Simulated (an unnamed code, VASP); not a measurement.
# Cross-check of Fe (Iron-alpha) between VASP and the unnamed code, part 2 of 2

One calculation is typed for both programs; each brings its own data sets and cutoff. How far apart do they land?

VASP 6.6.1 and the unnamed code.

So far: The structure; VASP: relaxation of cell and atoms, r2SCAN.

## Step 3: unnamed code: relaxation of cell and atoms, r2SCAN

Level of this step: the unnamed code beside VASP: Kohn-Sham DFT, plane waves, r2SCAN (unnamed code).

The unnamed code runs on its default PAW (the set named soft_2) files.

The same cell, functional, mesh and smearing now go to the unnamed code, which takes its cutoff from its data sets.

input.yaml reads:

```yaml
crystal:
  lattice:
    - [-1.43325, 1.43325, 1.43325]
    - [1.43325, -1.43325, 1.43325]
    - [1.43325, 1.43325, -1.43325]
  atoms:
    - { symbol: Fe, position: [0.0, 0.0, 0.0], spin: 2.21 }
hamiltonian:
  xc: r2scan
  pseudopotentials: { kind: paw }
magnetization:
  spin_polarized: true
kpoints:
  mp_grid: { grid: [11, 11, 11] }
scf:
  occupations: { method: fermi_dirac, width: 0.05 }
relax:
  f_tol: 0.01
  max_steps: 60
  cell: { stress_tol: 0.05 }
output:
  forces: true
  stress: true
```

Run with:

```sh
> dft run input.yaml --threads 4 --pin off --max-ram 9216MiB --backend cpu --events-out ev --progress --plain --runs-dir out
```

Numbers of over 12 decimals in the logs are rounded to 6 here.

The log of the run:

```text
Engine: dft, aarch64-unknown-linux-gnu
Pseudopotentials: kind: paw
Pseudopotential: Fe, paw, valence charge 16, recommended cutoff 500 eV (meta_gga), Fe.paw
Functional definition: r2SCAN
  parameter k0 = 0.174
  parameter k1 = 0.065
  parameter a1 = 4.9479
  exchange = r2scan_x(k0 = k0, k1 = k1, a1 = a1)
  correlation = r2scan_c
Crystal: 1 atoms, lattice volume = 11.777 Å³
Basis set: ecut = 500 eV, 321 PW (Γ), exchange–correlation on 80×80×80 points (64 copies of the dense FFT grid, shifted against one another)
Bands: 14, of which v1, the nominal top of the filled ones, is band 8 counted from 1 (7 counted from 0)
Symmetry: 48 space group operations
Space group: Im-3m (ITA 229), of the structure as read, at distance tolerance 2.3e-5 Å
Magnetic group: BNS 229.140 (UNI 1642), of the structure as read, at distance tolerance 2.3e-5 Å
k-points: 56 of 1331
Non-local potential: Fe, projectors of the file, l = 0: 3, l = 1: 2, l = 2: 3, l = 3: 1
PAW form: soft (Blöchl's): semilocal exchange-correlation on the pseudo side does not see the compensation charge
PAW frozen core: Fe, regenerated for the run's functional (the file was generated under x = pbe(κ = 0.804, μ = 0.219515), c = pbe(β = 0.066725))
PAW one-centre angular grid: Fe, 590 points (default); XC on 160 Gauss nodes
Initial density: superposition of atomic densities (chi_scale 0.1, normalization cell)
Starting moments: Σ|m| = 2.21 μB on 1 of 1 site
Initial wavefunctions: pseudopotential atomic-orbital guess
Functional: x = r2scan, c = r2scan; τ floored in thin density (d = 2e-4 eV/Å³)
SCF iter   1: F=—  HF=-4485.576611 eV  |F-HF|=—  |Δ(HF+E_count)|=         —  Δρ=1.11e-1 (↑2.66e-2 ↓1.11e-1)  dr2=1.36e0  dr2_τ=6.52e-3  dr2_m=2.40e-1  M=2.234 μB ∫|m|=2.297 μB  β_m=1.00  ethr=3.10e-3  ⟨swp⟩=4.6  Hψ=7637  notcnv=0
Mixer restart at iter 1: flushing history
preconditioner: auto → none  [metal: Δε(μ)=0.046 eV  Ē_g=14.910 eV  σ=0.050 eV  W_gap=0.22  n_scr=0 (ndim 8)  ℏωp=30.6 eV  f_vac=0.000  D(μ)=0.83/eV (n_scr^D=12)]
SCF iter   2: F=—  HF=-4485.140280 eV  |F-HF|=—  |Δ(HF+E_count)|=   4.36e-1  Δρ=3.69e-2 (↑3.69e-2 ↓1.92e-2)  dr2=2.79e-2  dr2_τ=4.76e-3  dr2_m=7.56e-2  M=2.285 μB ∫|m|=2.463 μB  β_m=1.00  ethr=3.10e-3  ⟨swp⟩=3.1  Hψ=4045  notcnv=0  defer=121  κ⁻¹=1.0e0(r=1)
SCF iter   3: F=—  HF=-4485.525216 eV  |F-HF|=—  |Δ(HF+E_count)|=         —  Δρ=6.24e-2 (↑6.24e-2 ↓4.31e-2)  dr2=2.72e-2  dr2_τ=3.79e-3  dr2_m=2.96e-1  M=2.627 μB ∫|m|=2.871 μB  β_m=1.00  ethr=1.75e-4  ⟨swp⟩=2.8  Hψ=3368  notcnv=0  defer=122
Mixer restart at iter 3: flushing history
SCF iter   4: F=—  HF=-4485.502659 eV  |F-HF|=—  |Δ(HF+E_count)|=   2.26e-2  Δρ=8.65e-3 (↑8.65e-3 ↓4.09e-3)  dr2=4.48e-3  dr2_τ=4.29e-4  dr2_m=1.86e-3  M=2.628 μB ∫|m|=2.911 μB  β_m=1.00  ethr=1.70e-4  ⟨swp⟩=2.8  Hψ=3481  notcnv=0  defer=123  κ⁻¹=1.0e0(r=1)
SCF iter   5: F=—  HF=-4485.688831 eV  |F-HF|=—  |Δ(HF+E_count)|=   1.86e-1  Δρ=5.67e-3 (↑5.67e-3 ↓3.15e-3)  dr2=3.84e-3  dr2_τ=1.30e-4  dr2_m=2.67e-4  M=2.627 μB ∫|m|=2.930 μB  β_m=1.00  ethr=2.80e-5  ⟨swp⟩=2.3  Hψ=3232  notcnv=0  defer=127  κ⁻¹=2.8e-3(r=2)
SCF iter   6: F=—  HF=-4485.779914 eV  |F-HF|=—  |Δ(HF+E_count)|=   9.11e-2  Δρ=3.99e-3 (↑3.99e-3 ↓2.85e-3)  dr2=2.65e-3  dr2_τ=9.51e-5  dr2_m=6.71e-5  M=2.624 μB ∫|m|=2.937 μB  β_m=1.00  ethr=2.40e-5  ⟨swp⟩=2.1  Hψ=3051  notcnv=0  defer=127  κ⁻¹=3.8e-4(r=3)
SCF iter   7: F=—  HF=-4485.898735 eV  |F-HF|=—  |Δ(HF+E_count)|=   1.19e-1  Δρ=9.71e-4 (↑9.11e-4 ↓9.71e-4)  dr2=2.67e-4  dr2_τ=9.59e-6  dr2_m=8.66e-7  M=2.610 μB ∫|m|=2.953 μB  β_m=1.00  ethr=1.65e-5  ⟨swp⟩=3.0  Hψ=3931  notcnv=0  defer=127  κ⁻¹=2.2e-5(r=4)
SCF iter   8: F=—  HF=-4485.899121 eV  |F-HF|=—  |Δ(HF+E_count)|=   3.86e-4  Δρ=4.88e-4 (↑4.88e-4 ↓4.56e-4)  dr2=3.72e-5  dr2_τ=3.29e-6  dr2_m=1.22e-5  M=2.610 μB ∫|m|=2.952 μB  β_m=1.00  ethr=1.67e-6  ⟨swp⟩=2.0  Hψ=2970  notcnv=0  defer=125  κ⁻¹=1.8e-5(r=5)
SCF iter   9: F=—  HF=-4485.899193 eV  |F-HF|=—  |Δ(HF+E_count)|=   7.29e-5  Δρ=1.47e-4 (↑1.47e-4 ↓8.67e-5)  dr2=2.47e-6  dr2_τ=5.81e-8  dr2_m=3.43e-7  M=2.610 μB ∫|m|=2.952 μB  β_m=1.00  ethr=2.32e-7  ⟨swp⟩=2.1  Hψ=2456  notcnv=0  defer=125  κ⁻¹=1.4e-5(r=6)
SCF iter  10: F=—  HF=-4485.899223 eV  |F-HF|=—  |Δ(HF+E_count)|=   2.98e-5  Δρ=4.72e-5 (↑3.66e-5 ↓4.72e-5)  dr2=1.89e-7  dr2_τ=7.25e-9  dr2_m=7.22e-8  M=2.610 μB ∫|m|=2.951 μB  β_m=1.00  ethr=1.54e-8  ⟨swp⟩=2.2  Hψ=2518  notcnv=0  defer=125  κ⁻¹=5.7e-7(r=7)
SCF iter  11: F=—  HF=-4485.899236 eV  |F-HF|=—  |Δ(HF+E_count)|=   1.26e-5  Δρ=2.21e-5 (↑1.93e-5 ↓2.21e-5)  dr2=5.90e-8  dr2_τ=3.03e-9  dr2_m=3.51e-9  M=2.610 μB ∫|m|=2.951 μB  β_m=1.00  ethr=1.18e-9  ⟨swp⟩=2.5  Hψ=2561  notcnv=0  defer=125  κ⁻¹=1.5e-8(r=8)
SCF iter  12: F=—  HF=-4485.899237 eV  |F-HF|=—  |Δ(HF+E_count)|=   8.63e-7  Δρ=5.86e-6 (↑5.86e-6 ↓2.94e-6)  dr2=4.27e-9  dr2_τ=1.55e-10  dr2_m=5.46e-10  M=2.610 μB ∫|m|=2.951 μB  β_m=1.00  ethr=3.69e-10  ⟨swp⟩=2.0  Hψ=2479  notcnv=0  defer=125  κ⁻¹=4.7e-6(r=8)
SCF iter  13: F=—  HF=-4485.899237 eV  |F-HF|=—  |Δ(HF+E_count)|=   4.10e-7  Δρ=5.35e-6 (↑5.35e-6 ↓3.58e-6)  dr2=5.46e-9  dr2_τ=3.91e-11  dr2_m=1.25e-10  M=2.610 μB ∫|m|=2.951 μB  β_m=1.00  ethr=2.67e-11  ⟨swp⟩=2.6  Hψ=2572  notcnv=0  defer=125  κ⁻¹=1.1e-7(r=8)
SCF iter  14: F=-4485.899237 eV  HF=-4485.899237 eV  |F-HF|=4.07e-8  |Δ(HF+E_count)|=   3.11e-8  Δρ=8.64e-6 (↑4.76e-6 ↓8.64e-6)  dr2=1.39e-8  dr2_τ=6.49e-11  dr2_m=4.63e-10  M=2.610 μB ∫|m|=2.951 μB  ethr=2.67e-11  ⟨swp⟩=1.7  Hψ=4307  notcnv=0
SCF 1 converged in 14 iterations: F = -4485.899237 eV  dr2 = 1.39e-8
  greatest PAW one-centre occupation: 1.005 electrons in one spin orbital (limit 2), on the Fe atom at site 0 (counted from 0), in its partial waves of l = 1
relax step   1: F+E_penalty+E_count = -4485.89923714 eV  Δ(F+E_penalty+E_count) = +0.000e0 eV  max|allowed force component| = 0.000e0 eV/Å  Δτ_max = 0.0000 Å  P = -1.178 GPa  Ω = 11.777 Å³  (14 SCF iters, dr2 threshold 1.00e-7 eV, accepted)
[...]
relax step   2: F+E_penalty+E_count = -4485.89952355 eV  Δ(F+E_penalty+E_count) = -2.864e-4 eV  max|allowed force component| = 0.000e0 eV/Å  Δτ_max = 0.0000 Å  P = -0.343 GPa  Ω = 11.730 Å³  energy of the carried Pulay correction = +6.185e-5 eV  (8 SCF iters, dr2 threshold 1.00e-7 eV, accepted)
[...]
relax step   3: F+E_penalty+E_count = -4485.89956953 eV  Δ(F+E_penalty+E_count) = -4.597e-5 eV  max|allowed force component| = 0.000e0 eV/Å  Δτ_max = 0.0000 Å  P = +0.003 GPa  Ω = 11.710 Å³  energy of the carried Pulay correction = +8.724e-5 eV  (8 SCF iters, dr2 threshold 1.00e-7 eV, accepted)
[...]
relax step   4: F+E_penalty+E_count = -4485.89948049 eV  Δ(F+E_penalty+E_count) = +8.904e-5 eV  max|allowed force component| = 0.000e0 eV/Å  Δτ_max = 0.0000 Å  P = -0.003 GPa  Ω = 11.710 Å³  stress off target by 2.94e-3 GPa  SCF on the basis re-selected at this cell (its energy is not comparable with the rows above)  (10 SCF iters)
basis re-selected at this cell: Δ(F+E_penalty+E_count) = +8.904e-5 eV, ΔP = -0.006 GPa vs the last step (what re-selecting the basis moved, of the pressure what is left beyond the Pulay correction that the steps carried, after the strain that the cell walked since its last selection, with what the two solves' SCF thresholds leave and, on support functions, any second-order correction that the steps lacked; it is no measure of the basis error at this ecutwfc). This SCF's stress stands 2.94e-3 GPa from its target on what of the cell is left free (relax.cell.stress_tol is 5.00e-2 GPa) and its largest allowed force component is 0.00e0 eV/Å (relax.f_tol is 1.00e-2 eV/Å): [rest of the remark cut]
SCF converged after 10 iterations
Stability not checked: this state was not tested for a lower state beside it, because the mixer in use, unlike msr1, does not test its closes by its own steps (another_mixer; see scf.mixing.algorithm and scf.lower_state_search)
Magnetization: 2.6097 μB (9.3049 up, 6.6951 down)
Absolute magnetization: 2.9478 μB (∫|ρ↑−ρ↓|, with the PAW one-centre terms)
Spin contamination: 0.1263 ħ² per cell (⟨S²⟩ above its minimum at these occupations)
Per-site moments (μB) at R_I (Å): [(2.770152, 1.022086)]
Free energy (F): -4485.899480 eV
Harris-Foulkes:  -4485.899480 eV  (|F-HF|=0.00e0)
Internal energy: -4485.894160 eV  (E = F + TS)
E sigma→0 (E₀):  -4485.896820 eV
Entropy (-TS):   -0.005321 eV (-5.321 meV/atom)
Fermi energy:    17.834213 eV
--- Per-component energies (eV) ---
  E_band       = -243.188088
  E_kinetic    = 348.842220
  E_local      = -2104.291735  (includes V_loc(G=0)·N_el)
  E_nonlocal   = 223.181176
  E_hartree    = 883.317467
  E_xc         = -112.933855
  E_vxc        = -167.653229  (∫ρ·V_xc dr)
  E_paw        = -1379.282659  (= ΣΔE_a)
  E_vpaw       = -321.970949  (= ΣTr[D̂ρ^β])
  E_aug_tail   = 0.000252  (compensation charges beyond the density's cutoff)
  E_vtau       = 12.069220  (kinetic-family band-sum trace: ∫τ·v_τ [+ j·A + Jᵃ·Aᵃ] dr)
  E_ewald      = -2344.437550
  E_core_change = -0.289475  (= ΣΔE_core)
  E_smearing   = -0.005321  (= −TS)
  E_closure    = -0.000000  (closes the sum)
  Σ components = -4485.899480   (vs F -4485.899480, Δ=0.00e0)
--- Forces (eV/Å), atoms counted from 1 ---
  atom   1  Fe    -0.00000000     0.00000000     0.00000000
  max |Σ_I F_I| component: 2.51e-31 eV/Å
--- Stress (GPa, compression-positive) ---
       -0.002938      -0.000000       0.000000
        0.000000      -0.002938       0.000000
        0.000000       0.000000      -0.002938
  P = ⅓ Tr σ = -0.0029 GPa (-0.029 kbar)
--- Relaxed structure (3 steps of the walk, 3 accepted, 1 SCFs on fresh bases) ---
  F+E_penalty+E_count = -4485.89948049 eV   max|allowed force component| = 0.000e0 eV/Å   (the final SCF, on the basis selected at the relaxed cell)
  cell:  # Å, volume = 11.7103 Å³
    - [-1.430550, 1.430550, 1.430550]
    - [1.430550, -1.430550, 1.430550]
    - [1.430550, 1.430550, -1.430550]
  atoms:
    - { symbol: Fe, position: [0.0, 0.0, 0.0] }
```

It took 3.3 s on 4 threads of Arm Neoverse V2, shared host; peak memory 0.33 GiB; 11 s of CPU time.

## Step 4: Side by side

Known differences besides the PAW data sets themselves: VASP keeps PBE cores, the unnamed code makes them for the functional; both relaxations stop at a tolerance, which leaves soft axes loose, and VASP keeps its plane-wave basis; the data sets hold 16 valence electrons in the unnamed code (default PAW (the set named soft_2) files) and 8 in VASP; the cutoff is 500 eV in the unnamed code and 520 eV in VASP; the unnamed code adds a Pulay correction to the stress that steers its cell, VASP none; site moments are counted in spheres of each program's own size. Total energies have different zeros and are not compared.

The two programs side by side:

| quantity | unnamed code | VASP | difference |
| --- | --- | --- | --- |
| volume (Å³) | 11.71 | 11.69 | +0.14 % |
| edge a after relaxation, in the typed setting (Å) | 2.478 | 2.477 | +0.05 % |
| total moment (μB) | 2.61 | 2.61 | 0.00 |
| moment on Fe1 (μB) | 2.77 | 2.68 | +0.09 |

The walks stopped with 0.00 GPa left in the unnamed code and -0.01 GPa in VASP; each walk ends within a tolerance, so the volume difference is uncertain by about these residues over the bulk modulus, most in soft cells.

## Step 5: Summary of results

| Property | Result |
| --- | --- |
| difference in volume (relaxation of cell and atoms, r2SCAN) | 0.14 % |

What this shows: The difference in volume is 0.14 % (relaxation of cell and atoms, r2SCAN), within the 1.2 % picked in this series as the mark of a large difference, as far as the stopping tolerances let one tell. Differences of this kind measure data sets and numerical settings, not the functional's error against experiment.

[Lines on the potential files, build, host, timing and source positions are cut from VASP's logs without a mark.]

[Logs are printed without paths, hosts, clocks, repeated set-up lines and the standing remarks that a program may print on its own settings, such as how far it seeks lower states.]

[Hosts, paths, dates, database ids (printed as entryN), source tags and the programs' standing remarks are cut or masked in the printed files.]
